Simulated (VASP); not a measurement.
# LiMg (P-6m2) in VASP: relaxation of cell and atoms with PBEsol

Aim: the relaxation of cell and atoms of LiMg with PBEsol.

Everything below comes from runs of VASP 6.6.1. Logs are shortened: lines on timing, memory, paths and dates and some standing lists are left out, and cuts for length are marked.

**1. The cell of the first run**

The structure is hexagonal, space group P-6m2 (No. 187). Conventional cell: a = 3.108 Å, b = 3.108 Å, c = 5.025 Å, α = 90.00°, β = 90.00°, γ = 120.00°. Li (site symmetry -6m2) has 6 Mg at 3.09 Å and 6 Li at 3.11 Å within 4.1 Å. Mg (site symmetry -6m2) has 6 Li at 3.09 Å and 6 Mg at 3.11 Å within 4.1 Å.

**2. Relaxation of cell and atoms, PBEsol**

The input, INCAR:

```
  ALGO = Normal
  EDIFF = 1E-7
  EDIFFG = -0.03
  ENCUT = 750
  GGA = PS
  GGA_COMPAT = F
  IBRION = 2
  ISIF = 3
  ISMEAR = 1
  LASPH = T
  LCHARG = F
  LREAL = F
  LWAVE = F
  NELM = 120
  NELMIN = 4
  NSW = 80
  PREC = Accurate
  SIGMA = 0.02
```

The input, KPOINTS:

```
k-points
0
Gamma
  6 6 4
```

The input, POSCAR:

```
LiMg
1.0
    3.1084980000      0.0000000000      0.0000000000
   -1.5542490000      2.6920380000      0.0000000000
    0.0000000000      0.0000000000      5.0254680000
Li Mg
1 1
Direct
    0.0000000000      0.0000000000      0.0000000000
    0.6666666667      0.3333333333      0.5000000000
```

Potentials or basis: VASP PAW PBE potentials, release 64 (Li_sv, Mg).

Run with:

```bash
cat potpaw_PBE.64/Li_sv/POTCAR potpaw_PBE.64/Mg/POTCAR > POTCAR
mpirun -np 1 vasp_std > vasp.out
```

OUTCAR:

```text
EDIFF = 1E-7
   EDIFFG = -0.03
   ENCUT = 750
   GGA = PS
   IBRION = 2
   ISIF = 3
   ISMEAR = 1
   LASPH = T
   LREAL = F
   NELM = 120
   NELMIN = 4
   NSW = 80
   PREC = Accurate

 ion  position               nearest neighbor table
   1  0.000  0.000  0.000-   2 3.09   2 3.09   2 3.09   2 3.09   2 3.09   2 3.09
   2  0.667  0.333  0.500-   1 3.09   1 3.09   1 3.09   1 3.09   1 3.09   1 3.09

  LATTYP: Found a hexagonal cell.
 ALAT       =     3.1084980000
 C/A-ratio  =     1.6166869015

  Lattice vectors:

 A1 = (   3.1084980000,   0.0000000000,   0.0000000000)
 A2 = (  -1.5542490000,   2.6920380000,   0.0000000000)
 A3 = (   0.0000000000,   0.0000000000,   5.0254680000)

Analysis of symmetry for initial positions (statically):
=====================================================================
 Subroutine PRICEL returns:
 Original cell was already a primitive cell.

 Routine SETGRP: Setting up the symmetry group for a
 hexagonal supercell.

 Subroutine GETGRP returns: Found 12 space group operations
 (whereof 12 operations were pure point group operations)
 out of a pool of 24 trial point group operations.

The static configuration has the point symmetry D_3h.

Analysis of symmetry for dynamics (positions and initial velocities):
=====================================================================
 Subroutine PRICEL returns:
 Original cell was already a primitive cell.

 Routine SETGRP: Setting up the symmetry group for a
 hexagonal supercell.

 Subroutine GETGRP returns: Found 12 space group operations
 (whereof 12 operations were pure point group operations)
 out of a pool of 24 trial point group operations.

The dynamic configuration has the point symmetry D_3h.

 Subroutine INISYM returns: Found 12 space group operations
 (whereof 12 operations are pure point group operations),
 and found     1 'primitive' translations

----------------------------------------------------------------------------------------

                                     Primitive cell

  volume of cell :      42.0541

  direct lattice vectors                    reciprocal lattice vectors
     3.108498000  0.000000000  0.000000000     0.321698775  0.185732891  0.000000000
    -1.554249000  2.692038000  0.000000000     0.000000000  0.371465782  0.000000000
     0.000000000  0.000000000  5.025468000     0.000000000  0.000000000  0.198986443

  length of vectors
     3.108498000  3.108497796  5.025468000     0.371465757  0.371465782  0.198986443

  position of ions in fractional coordinates (direct lattice)
     0.000000000  0.000000000  0.000000000
[... 67 lines left out ...]
   ICHARG =      2    charge: 1-file 2-atom 10-const
   ISPIN  =      1    spin polarized calculation?
   LNONCOLLINEAR =      F non collinear calculations
   LSORBIT =      F    spin-orbit coupling
   LASPH  =      T    aspherical Exc in radial PAW
   ENCUT  =  750.0 eV  55.12 Ry    7.42 a.u.   6.94  6.94 11.22*2*pi/ulx,y,z
   NELM   =    120;   NELMIN=  4; NELMDL= -5     # of ELM steps
   EDIFF  = 0.1E-06   stopping-criterion for ELM
   LREAL  =      F    real-space projection
   EDIFFG = -.3E-01   stopping-criterion for IOM
   NSW    =     80    number of steps for IOM
   IBRION =      2    ionic relax: 0-MD 1-quasi-New 2-CG
   NFREE  =      1    steps in history (QN), initial steepest desc. (CG)
   ISIF   =      3    stress and relaxation
   ISYM   =      2    0-nonsym 1-usesym 2-fastsym
   POTIM  = 0.5000    time-step for ionic-motion
   TEBEG  =    0.0;   TEEND  =   0.0 temperature during run
   PSTRESS=    0.0 pullay stress
   NELECT =       5.0000    total number of electrons
   NUPDOWN=      -1.0000    fix difference up-down
   EMIN   =  10.00;   EMAX   =-10.00  energy-range for DOS
   EFERMI =   0.00;   METHOD = LEGACY
   ISMEAR =     1;   SIGMA  =   0.02  broadening in eV -4-tet -1-fermi 0-gaus
   EFERMI_NEDOS =   21; number of points for ismear=-14 and -15
   IALGO  =     38    algorithm
   IMIX   =      4    mixing-type and parameters
     AMIX     =   0.40;   BMIX     =  1.00
     AMIX_MAG =   1.60;   BMIX_MAG =  1.00
  volume/ion in A,a.u.               =      21.03       141.90
  Fermi-wavevector in a.u.,A,eV,Ry     =   0.804999  1.521228  8.816896  0.648024
  Thomas-Fermi vector in A             =   1.913161
   LORBIT       =      0    0 simple, 1 ext, 2 COOP (PROOUT), +10 PAW based schemes
   GGA     = PS    functional components
   LHFCALC =     F    Hartree Fock is set to
   AEXX    =    0.0000 exact exchange contribution
   IVDW    =     0    specifies the selected vdW correction
   LEPSILON=     F    determine dielectric tensor
   LRPA    =     F    only Hartree local field effects (RPA)
 conjugate gradient relaxation of ions
 non-spin polarized calculation
 Methfessel and Paxton  Order N= 1 SIGMA  =   0.02
  energy-cutoff  :      750.00
  volume of cell :       42.05
 maximum number of plane-waves:      1972
 NGX is ok and might be reduce to    28
   NGX = 13   NGY = 13   NGZ = 23

--------------------------------------- Ionic step        1  -------------------------------------------

 number of electron       4.9999996 magnetization

 Free energy of the ion-electron system (eV)
  ---------------------------------------------------
  ext. energy  EPLUGINS =         0.00000000
  ---------------------------------------------------
  free energy    TOTEN  =        -3.79394406 eV

  energy without entropy =       -3.79348762  energy(sigma->0) =       -3.79379191

------------------------ aborting loop because EDIFF is reached ----------------------------------------

  FORCE on cell =-STRESS in cart. coord.  units (eV):
  Direction    XX          YY          ZZ          XY          YZ          ZX
  --------------------------------------------------------------------------------------
  -------------------------------------------------------------------------------------
  Total       -0.2969518     -0.2969517      0.3721952      0.0000000     -0.0000000      0.0000000
  in kB      -11.3132721    -11.3132701     14.1798972      0.0000000     -0.0000000      0.0000000
  external PRESSURE =      -2.8155483 kB  Pullay stress =       0.0000000 kB
[... 59 lines left out ...]
--------------------------------------- Ionic step        3  -------------------------------------------

 number of electron       5.0000000 magnetization

 Free energy of the ion-electron system (eV)
  ---------------------------------------------------
  ext. energy  EPLUGINS =         0.00000000
  ---------------------------------------------------
  free energy    TOTEN  =        -3.80079187 eV

  energy without entropy =       -3.80033542  energy(sigma->0) =       -3.80063972

 E-fermi :   1.7994     XC(G=0):  -7.9454

 val. band max:        1.7974316363   @ k =   0.3333   0.1667   0.5000
 cond. band min:       2.0184810835   @ k =   0.5000   0.0000   0.5000
 fundamental gap:      0.2210494473
 Fermi energy:         1.7994117684

 k-point     1 :       0.0000    0.0000    0.0000
  band No.  band energies     occupation
      1     -43.9735      2.00000
      2      -4.0717      2.00000
      3       0.7441      2.00000
      4       2.7077      0.00000
      5      13.6865      0.00000
      6      13.6865      0.00000
[... 207 lines left out ...]
  FREE ENERGIE OF THE ION-ELECTRON SYSTEM (eV)
  ---------------------------------------------------
  free  energy   TOTEN  =        -3.8007918665 eV

  energy  without entropy=       -3.8003354220  energy(sigma->0) =       -3.80063972

 reached required accuracy - stopping structural energy minimisation
```

OSZICAR:

```text
N       E                     dE             d eps       ncg     rms          rms(c)
DAV:   1     0.148625192526E+01    0.14863E+01   -0.16055E+03   252   0.778E+02
DAV:   2    -0.351728807916E+01   -0.50035E+01   -0.50037E+01   324   0.771E+01
DAV:   3    -0.386991917609E+01   -0.35263E+00   -0.35263E+00   420   0.147E+01
[... 21 lines left out ...]
DAV:   2    -0.380083087849E+01    0.44913E-04   -0.16000E-03   300   0.384E-01    0.147E-01
DAV:   3    -0.380079437236E+01    0.36506E-04   -0.69877E-04   306   0.134E-01    0.130E-02
DAV:   4    -0.380079169236E+01    0.26800E-05   -0.36813E-05   294   0.476E-02    0.861E-03
DAV:   5    -0.380079177309E+01   -0.80728E-07   -0.36011E-06   324   0.105E-02    0.909E-04
DAV:   6    -0.380079186652E+01   -0.93434E-07   -0.12632E-07   210   0.324E-03
   3 F= -.38007919E+01 E0= -.38006397E+01  d E =-.684781E-02
```

It took 18 s on 1 thread of Intel Xeon (Emerald Rapids), shared host; peak memory 0.19 GiB.

What came out:

```
Free energy                           : -3.8008 eV
Relaxed volume                        : 20.82 Å³/atom
Relaxed cell                          : a = 3.068 Å, b = 3.068 Å, c = 5.107 Å, α = 90.00°, β = 90.00°, γ = 120.00°
Space group after relaxing (to 0.1 Å) : P-6m2 (No. 187)
Energy gained by relaxing             : 3.4 meV/atom
Ionic steps                           : 3
Pressure after relaxing               : 0.1 GPa
Band gap on the k mesh                : zero (an odd number of electrons rules out a gap without spin polarisation)
```

The path:
| step | energy change (eV) | largest force (eV/Å) | pressure (GPa) | volume (Å³) |
| --- | --- | --- | --- | --- |
| 1 | 0.0000 | 0.0000 | -0.28 | 42.05 |
| 2 | -0.0055 | 0.0000 | -0.09 | 41.83 |
| 3 | -0.0068 | 0.0000 | 0.09 | 41.64 |

Final structure:
```cif
data_structure
_symmetry_space_group_name_H-M 'P 1'
_symmetry_Int_Tables_number 1
_cell_length_a 3.0682
_cell_length_b 3.0682
_cell_length_c 5.1070
_cell_angle_alpha 90.000
_cell_angle_beta 90.000
_cell_angle_gamma 120.000
_cell_volume 41.64
loop_
_atom_site_label
_atom_site_type_symbol
_atom_site_fract_x
_atom_site_fract_y
_atom_site_fract_z
_atom_site_occupancy
Li1 Li 0.00000 0.00000 0.00000 1
Mg1 Mg 0.66667 0.33333 0.50000 1
```

Levels at points of the mesh, in eV from the Fermi level:
```csv
k point,band 1,band 2,band 3,band 4,band 5,band 6
"(0.00, 0.00, 0.00)",-45.77,-5.87,-1.06,0.91,11.89,11.89
"(0.50, 0.00, 0.00)",-45.76,-1.27,-0.71,3.53,4.21,4.49
"(0.00, 0.00, 0.50)",-45.77,-5.43,-3.11,5.51,7.14,12.96
"(0.50, 0.00, 0.50)",-45.76,-0.72,0.22,0.31,2.50,9.18
```

Caveat: the k points lie up to 0.39 Å⁻¹ apart in the final cell, too coarse for converged energies and pressures of a metal; the PAW data sets were made with another functional, which shifts forces and pressure a little.

The gap in the log of VASP goes by the Fermi energy; the results here count the filled bands.